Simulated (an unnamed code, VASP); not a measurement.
# Ta in two plane-wave programs, part 2 of 2

Wanted: the spread between two codes on one cell, functional and k mesh. The structure shown is the start of the unnamed-code relaxation below; VASP solves that cell, so the two are compared at the walk's first step.

VASP 6.6.1 and the unnamed code.

So far: The structure; the unnamed code: relaxation, PBEsol; VASP: single point, PBEsol, start cell.

## (3) VASP: single point, PBEsol, start cell (continued)

Level of this step: PBEsol; plane waves and PAW (Ta_pv) (VASP).

Numbers of over 12 decimals in the logs are rounded to 6 here.

From OUTCAR (step 3):

```text
ion  position               nearest neighbor table
   1  0.083  0.083  0.766-   2 2.86   2 2.86   3 2.86   2 3.30   3 3.30
   2  0.750  0.250  0.718-   1 2.86   1 2.86   4 2.86   3 2.86   3 2.86   1 3.30   3 3.30   4 3.30

  LATTYP: Found a simple orthorhombic cell.
 ALAT       =     2.8601008575
 B/A-ratio  =     1.6329931619
 C/A-ratio  =     9.7307439850

 Subroutine GETGRP returns: Found  4 space group operations
 (whereof  2 operations were pure point group operations)

The static configuration has the point symmetry C_1h.
 The point group associated with its full space group is C_2h.

 Found     81 irreducible k-points:

   k-points           NKPTS =     81   k-points in BZ     NKDIM =     81   number of bands    NBANDS=     81

   dimension x,y,z NGX =    36 NGY =   48 NGZ =  192
   dimension x,y,z NGXF=    72 NGYF=   96 NGZF=  384

   ENCUT  =  400.0 eV  29.40 Ry    5.42 a.u.   8.93 12.04 45.39*2*pi/ulx,y,z

   NELECT =     132.0000    total number of electrons

 k-points in reciprocal lattice and weights: Automatic mesh
   0.00000000  0.00000000  0.00000000       0.004
   0.06250000  0.00000000  0.00000000       0.016
   0.12500000  0.00000000  0.00000000       0.016
   0.18750000  0.00000000  0.00000000       0.016
   0.25000000  0.00000000  0.00000000       0.008
   0.31250000  0.00000000  0.00000000       0.016
   0.37500000  0.00000000  0.00000000       0.016
   0.43750000  0.00000000  0.00000000       0.016
   0.50000000  0.00000000  0.00000000       0.004
[...]
0.25000000  0.50000000  0.00000000       0.008
   0.50000000  0.50000000  0.00000000       0.004

 average (electrostatic) potential at core
       1 -40.6903       2 -40.2059       3 -40.0601       4 -39.9547       5 -39.9286
       6 -39.9030       7 -39.9030       8 -39.9287       9 -39.9547      10 -40.0601
      11 -40.2060      12 -40.6904

 E-fermi :   1.6343

 k-point     1 :       0.0000    0.0000    0.0000
  band No.  band energies     occupation
    ...
     61       1.0897      1.99996
     62       1.1099      1.99994
     63       1.1501      1.99988
     64       1.5006      1.87087
     65       1.6414      0.92932
     66       1.8024      0.06703
     67       1.8861      0.01291
     68       1.9218      0.00634
     69       1.9429      0.00417
     70       2.0476      0.00051
    ...

 k-point     2 :       0.0625    0.0000    0.0000
  band No.  band energies     occupation
    ...
     62       1.1957      1.99969
     63       1.3132      1.99676
     64       1.4798      1.91293
     65       1.5023      1.86671
     66       1.6392      0.95122
     67       1.8746      0.01623
     68       1.9315      0.00523
     69       2.0306      0.00072
     70       2.0578      0.00042
     71       2.1921      0.00003
    ...

 k-point     3 :       0.1250    0.0000    0.0000
  band No.  band energies     occupation
    ...
     63       1.2701      1.99863
     64       1.3371      1.99477
     65       1.4335      1.96462
     66       1.5032      1.86441
     67       1.6016      1.31584
     68       1.7344      0.23807
     69       1.7662      0.13347
     70       1.9641      0.00273
     71       2.0850      0.00024
     72       2.1429      0.00008
    ...

  Total      -12.4952499    -12.6594184    -10.2479796      0.1608516      0.5609215     -0.3434928
  in kB      -53.8494252    -54.5569244    -44.1646078      0.6932048      2.4173424     -1.4803138
  external PRESSURE =     -50.8569858 kB  Pullay stress =       0.0000000 kB

  energy-cutoff  :      400.00
  volume of cell :      371.77
      direct lattice vectors                 reciprocal lattice vectors
     5.476676184  0.000000000  0.000000000     0.182592501  0.521801534  0.000000000
    -6.970315143  2.439102207  0.000000000     0.000000000  0.409986919  0.000000000
     0.000000000  0.000000000 27.830909216     0.000000000  0.000000000  0.035931273

 POSITION                                       TOTAL-FORCE (eV/Angst)
 -----------------------------------------------------------------------------------
     -0.12447      0.20326     21.33091        -0.151079      0.246711     -1.469685
      2.36493      0.60978     19.98264         0.168825     -0.275691      0.340884
     -0.62235      1.01629     18.63438        -0.015269      0.024934      0.817654
     -3.60963      1.42281     17.28612         0.000859     -0.001402     -0.117739
     -1.12023      1.82933     15.93785        -0.015008      0.024507      0.117799
     -4.10751      2.23584     14.58959         0.034537     -0.056399      0.102624
     -0.12447      0.20326     13.24132        -0.034537      0.056399     -0.102624
      2.36493      0.60978     11.89306         0.015008     -0.024507     -0.117799
     -0.62235      1.01629     10.54479        -0.000859      0.001402      0.117739
     -3.60963      1.42281      9.19653         0.015269     -0.024934     -0.817654
     -1.12023      1.82933      7.84826        -0.168825      0.275691     -0.340884
     -4.10751      2.23584      6.50000         0.151079     -0.246711      1.469685
 -----------------------------------------------------------------------------------
    total drift:                               -0.000617     -0.000216      0.000632

  FREE ENERGIE OF THE ION-ELECTRON SYSTEM (eV)
  ---------------------------------------------------
  free  energy   TOTEN  =      -145.3226620384 eV

  energy  without entropy=     -145.1809894720  energy(sigma->0) =     -145.25182576

 total charge
# of ion       s       p       d       tot
------------------------------------------
    1        0.385   6.043   2.374   8.802
    2        0.370   6.137   2.370   8.876
    3        0.368   6.175   2.370   8.913
    4        0.369   6.172   2.390   8.931
    5        0.370   6.171   2.391   8.932
    6        0.370   6.167   2.402   8.939
    7        0.370   6.167   2.402   8.939
    8        0.370   6.171   2.391   8.932
    9        0.369   6.172   2.390   8.931
   10        0.368   6.175   2.370   8.913
   11        0.370   6.137   2.370   8.876
   12        0.385   6.043   2.374   8.802
--------------------------------------------------
tot          4.462  73.729  28.595 106.787

[... 3 further parts left out ...]
```

## (4) Side by side

Known differences besides the potentials themselves: the data sets hold 156 valence electrons in the unnamed code (on its default PAW (the set named soft_2) files) and 132 in VASP; the cutoff is 420 eV in the unnamed code and 400 eV in VASP; the unnamed code makes its cores anew for this functional, VASP keeps those of its PBE data sets. Total energies have different zeros and are not compared.

Forces on 7 of the 12 atoms, those with the largest forces and the largest differences (eV/Å; atoms numbered as in POSCAR):

```
atom        unnamed x, y, z           VASP x, y, z
 Ta1  -0.151, 0.247, -1.470  -0.151, 0.247, -1.470
 Ta2   0.171, -0.279, 0.333   0.169, -0.276, 0.341
 Ta3   -0.016, 0.027, 0.812   -0.015, 0.025, 0.818
 Ta7  -0.035, 0.057, -0.103  -0.035, 0.056, -0.103
Ta10  0.016, -0.027, -0.812  0.015, -0.025, -0.818
Ta11  -0.171, 0.279, -0.333  -0.169, 0.276, -0.341
Ta12   0.151, -0.247, 1.470   0.151, -0.247, 1.470
```

The forces differ by 2.7 meV/Å r.m.s., which is 0.6 % of the r.m.s. force of 0.420 eV/Å (both taken over all components). Where the cell holds vacuum, a pressure given here is an average over it and none of the material.

## (5) Results

* r.m.s. force difference (single point, PBEsol, start cell): 0.65 % of the r.m.s. force

In words: The r.m.s. force difference is 0.65 % of the r.m.s. force (single point, PBEsol, start cell), within the 3 % picked in this series as the mark of a large difference. The data sets hold unlike numbers of valence electrons (156 in the unnamed code and 132 in VASP), so part of the differences may come from the potentials. VASP runs on this material, other cells and data sets included, that failed, so that no pair exists: single point, PBEsol (timeout). Such differences can come from data sets, numerical settings and the points named under the comparisons, not from the functional's error against experiment.

Measured cost of the runs behind these results (PBEsol, Ta, 12 atoms, k-mesh 16×16×1), on shared hosts:

| program | run | cutoff | hardware | wall time |
| --- | --- | --- | --- | --- |
| VASP | SCF | 400 eV | 2 MPI ranks of AMD EPYC 7R43 (Zen 3) | not given |
| unnamed code | relaxation of atoms | 420 eV | 4 threads of Arm Neoverse V2 | 2.8 min |

[Lines on the potential files, build, host, timing and source positions are cut from VASP's logs without a mark.]

[Logs are printed without paths, hosts, clocks, repeated set-up lines and the standing remarks that a program may print on its own settings, such as how far it seeks lower states.]

[Hosts, paths, dates, database ids (printed as entryN), source tags and the programs' standing remarks are cut or masked in the printed files.]

[VASP runs that did not converge can be left out without a line of their own.]
